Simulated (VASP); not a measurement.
# TaGa3 (I4/mmm) in VASP: a series of runs, part 2 of 2

VASP 6.6.1. Earlier steps stand in the parts before.

**3. Electric field gradients, PBEsol**

INCAR reads:

```
ALGO = Normal
EDIFF = 1E-8
ENCUT = 520
GGA = PS
ISIF = 2
ISMEAR = -1
LASPH = T
LCHARG = F
LEFG = T
LREAL = F
LWAVE = F
NBANDS = 33
NELM = 100
PREC = Accurate
SIGMA = 0.03
```

KPOINTS reads:

```
k-points
0
Gamma
  14 14 14
```

POSCAR reads:

```
TaGa3
1.0
   -1.8951682315      1.8951682315      4.3318811865
    1.8951682315     -1.8951682315      4.3318811865
    1.8951682315      1.8951682315     -4.3318811865
Ta Ga
1 3
Direct
    0.0000000000      0.0000000000      0.0000000000
    0.5000000000      0.5000000000      0.0000000000
    0.7500000000      0.2500000000      0.5000000000
    0.2500000000      0.7500000000      0.5000000000
```

Potentials or basis: VASP PAW PBE potentials, release 64 (Ta_pv, Ga_d).

Run with:

```bash
cat potpaw_PBE.64/Ta_pv/POTCAR potpaw_PBE.64/Ga_d/POTCAR > POTCAR
mpirun -np 1 vasp_std > vasp.out
```

OUTCAR:

```text
EDIFF = 1E-8
   ENCUT = 520
   GGA = PS
   ISIF = 2
   ISMEAR = -1
   LASPH = T
   LREAL = F
   NELM = 100
   PREC = Accurate

 ion  position               nearest neighbor table
   1  0.000  0.000  0.000-   2 2.68   2 2.68   2 2.68   2 2.68   4 2.88   3 2.88   4 2.88   4 2.88
                             3 2.88   3 2.88   4 2.88   3 2.88
   2  0.500  0.500  0.000-   1 2.68   1 2.68   1 2.68   1 2.68   4 2.88   3 2.88   4 2.88   3 2.88
                             4 2.88   4 2.88   3 2.88   3 2.88
   3  0.750  0.250  0.500-   4 2.68   4 2.68   4 2.68   4 2.68   2 2.88   1 2.88   2 2.88   1 2.88
                             2 2.88   2 2.88   1 2.88   1 2.88
   4  0.250  0.750  0.500-   3 2.68   3 2.68   3 2.68   3 2.68   2 2.88   1 2.88   2 2.88   2 2.88
                             1 2.88   1 2.88   2 2.88   1 2.88

  LATTYP: Found a body centered tetragonal cell.
 ALAT       =     3.7903364630
 C/A-ratio  =     2.2857502118

  Lattice vectors:

 A1 = (  -1.8951682315,   1.8951682315,   4.3318811865)
 A2 = (   1.8951682315,  -1.8951682315,   4.3318811865)
 A3 = (   1.8951682315,   1.8951682315,  -4.3318811865)

Analysis of symmetry for initial positions (statically):
=====================================================================
 Subroutine PRICEL returns:
 Original cell was already a primitive cell.

 Routine SETGRP: Setting up the symmetry group for a
 body centered tetragonal supercell.

 Subroutine GETGRP returns: Found 16 space group operations
 (whereof 16 operations were pure point group operations)
 out of a pool of 16 trial point group operations.

The static configuration has the point symmetry D_4h.

Analysis of symmetry for dynamics (positions and initial velocities):
=====================================================================
 Subroutine PRICEL returns:
 Original cell was already a primitive cell.

 Routine SETGRP: Setting up the symmetry group for a
 body centered tetragonal supercell.

 Subroutine GETGRP returns: Found 16 space group operations
 (whereof 16 operations were pure point group operations)
 out of a pool of 16 trial point group operations.

The dynamic configuration has the point symmetry D_4h.

 Subroutine INISYM returns: Found 16 space group operations
 (whereof 16 operations are pure point group operations),
 and found     1 'primitive' translations

----------------------------------------------------------------------------------------

                                     Primitive cell

  volume of cell :      62.2346

  direct lattice vectors                    reciprocal lattice vectors
    -1.895168232  1.895168232  4.331881187     0.000000000  0.263828821  0.115423295
     1.895168232 -1.895168232  4.331881187     0.263828821  0.000000000  0.115423295
     1.895168232  1.895168232 -4.331881187     0.263828821  0.263828821  0.000000000

  length of vectors
     5.093968970  5.093968970  5.093968970     0.287972540  0.287972540  0.373110297

  position of ions in fractional coordinates (direct lattice)
     0.000000000  0.000000000  0.000000000
     0.500000000  0.500000000  0.000000000
     0.750000000  0.250000000  0.500000000
     0.250000000  0.750000000  0.500000000

  ion indices of the primitive-cell ions
   primitive index   ion index
                 1           1
                 2           2
                 3           3
                 4           4
[... 88 lines left out ...]
   EFERMI_NEDOS =   21; number of points for ismear=-14 and -15
   IALGO  =     38    algorithm
   IMIX   =      4    mixing-type and parameters
     AMIX     =   0.40;   BMIX     =  1.00
     AMIX_MAG =   1.60;   BMIX_MAG =  1.00
  volume/ion in A,a.u.               =      15.56       104.99
  Fermi-wavevector in a.u.,A,eV,Ry     =   1.521905  2.875983 31.513734  2.316194
  Thomas-Fermi vector in A             =   2.630556
   LORBIT       =      0    0 simple, 1 ext, 2 COOP (PROOUT), +10 PAW based schemes
   GGA     = PS    functional components
   LHFCALC =     F    Hartree Fock is set to
   AEXX    =    0.0000 exact exchange contribution
   IVDW    =     0    specifies the selected vdW correction
   LEPSILON=     F    determine dielectric tensor
   LRPA    =     F    only Hartree local field effects (RPA)
 non-spin polarized calculation
  energy-cutoff  :      520.00
  volume of cell :       62.23
 maximum number of plane-waves:      1693
 NGX is ok and might be reduce to    40
   NGX = 19   NGY = 19   NGZ = 19

 number of electron      49.9999992 magnetization

 Free energy of the ion-electron system (eV)
  ---------------------------------------------------
  ext. energy  EPLUGINS =         0.00000000
  ---------------------------------------------------
  free energy    TOTEN  =       -23.50752111 eV

  energy without entropy =      -23.50470280  energy(sigma->0) =      -23.50611195

 E-fermi :   7.7015     XC(G=0): -12.5318

 val. band max:        7.7003317902   @ k =  -0.0714  -0.1429   0.0714
 cond. band min:       7.7022064660   @ k =   0.5000   0.5000   0.3571
 fundamental gap:      0.0018746759
 Fermi energy:         7.7015104374

 k-point     1 :       0.0000    0.0000    0.0000
  band No.  band energies     occupation
      1     -27.2004      2.00000
      2     -27.2004      2.00000
      3     -27.0083      2.00000
      4      -7.9533      2.00000
      5      -7.8595      2.00000
      6      -7.8126      2.00000
[... 853 lines left out ...]
     32      13.7606      0.00000
     33      14.1513      0.00000

 [... further k-points ...]
[... 5 lines left out ...]
  --------------------------------------------------------------------------------------
  -------------------------------------------------------------------------------------
  Total       -0.5104153     -0.5104153     -0.4801194      0.0000000     -0.0000000      0.0000000
  in kB      -13.1402067    -13.1402067    -12.3602638      0.0000000     -0.0000000      0.0000000
  external PRESSURE =     -12.8802257 kB  Pullay stress =       0.0000000 kB

 VOLUME and BASIS-vectors are now :
 -----------------------------------------------------------------------------
  energy-cutoff  :      520.00
  volume of cell :       62.23
      direct lattice vectors                 reciprocal lattice vectors
    -1.895168232  1.895168232  4.331881187     0.000000000  0.263828821  0.115423295
     1.895168232 -1.895168232  4.331881187     0.263828821  0.000000000  0.115423295
     1.895168232  1.895168232 -4.331881187     0.263828821  0.263828821  0.000000000

 POSITION                                       TOTAL-FORCE (eV/Angst)
 -----------------------------------------------------------------------------------
      0.00000      0.00000      0.00000        -0.000000     -0.000000      0.000000
      0.00000      0.00000      4.33188        -0.000000     -0.000000      0.000000
     -0.00000      1.89517      2.16594        -0.000000      0.000000      0.000000
      1.89517     -0.00000      2.16594         0.000000      0.000000     -0.000000
 -----------------------------------------------------------------------------------
    total drift:                               -0.000000     -0.000000      0.000000

  FREE ENERGIE OF THE ION-ELECTRON SYSTEM (eV)
  ---------------------------------------------------
  free  energy   TOTEN  =       -23.5075211105 eV

  energy  without entropy=      -23.5047027957  energy(sigma->0) =      -23.50611195

 Electric field gradients (V/A^2)
---------------------------------------------------------------------
 ion       V_xx      V_yy      V_zz      V_xy      V_xz      V_yz
---------------------------------------------------------------------
   1      60.531    60.531  -121.062    -0.001    -0.000    -0.000
   2     -61.085   -61.085   122.170    -0.004    -0.002    -0.002
   3      10.038    10.038   -20.077    -0.004    -0.002    -0.002
   4      10.038    10.038   -20.077    -0.004    -0.002    -0.002
---------------------------------------------------------------------

 Electric field gradients after diagonalization (V/A^2)
 (convention: |V_zz| > |V_xx| > |V_yy|)
----------------------------------------------------------------------
 ion       V_xx      V_yy      V_zz     asymmetry (V_yy - V_xx)/ V_zz
----------------------------------------------------------------------
   1      60.531    60.530  -121.062       0.000
   2     -61.089   -61.081   122.170       0.000
   3      10.042    10.035   -20.077       0.000
   4      10.042    10.035   -20.077       0.000
----------------------------------------------------------------------

           NMR quadrupolar parameters

 Cq : quadrupolar parameter    Cq=e*Q*V_zz/h
 eta: asymmetry parameters     (V_yy - V_xx)/ V_zz
 Q  : nuclear electric quadrupole moment in mb (millibarn)
----------------------------------------------------------------------
 ion       Cq(MHz)       eta       Q (mb)
----------------------------------------------------------------------
   1      -0.293       0.000       1.000
   2       0.295       0.000       1.000
   3      -0.049       0.000       1.000
   4      -0.049       0.000       1.000
----------------------------------------------------------------------
```

stdout:

```text
POSCAR found type information on POSCAR TaGa
 POSCAR found :  2 types and       4 ions
 scaLAPACK will be used
 -----------------------------------------------------------------------------
|                                                                             |
|                                                                             |
|     You enforced a specific xc type in the INCAR file but a different       |
|     I HOPE YOU KNOW WHAT YOU ARE DOING!                                     |
|                                                                             |
 -----------------------------------------------------------------------------

 LDA part: xc-table for (Slater+PW92), standard interpolation
 POSCAR, INCAR and KPOINTS ok, starting setup
 FFT: planning ... GRIDC
 FFT: planning ... GRID_SOFT
 FFT: planning ... GRID
 WAVECAR not read
 entering main loop
ion   1

ion   2

ion   3

ion   4
```

It took 7.2 min on 1 thread of Intel Xeon 6975P-C (Granite Rapids), shared host; peak memory 0.56 GiB.

Results:

- Free energy: -23.5075 eV
- Pressure: -1.3 GPa
- Band gap on the k mesh: none (metal or under the smearing width)

Electric field gradients, principal values (V/Å²):
```csv
atom,Vxx,Vyy,Vzz
1 Ta,60.530,60.531,-121.062
2 Ga,-61.081,-61.089,122.170
3 Ga,10.035,10.042,-20.077
4 Ga,10.035,10.042,-20.077
```

Caveat: the PAW data sets were made with another functional, which shifts forces and pressure a little. Spin-orbit coupling is left out, which matters for the levels of Ta.
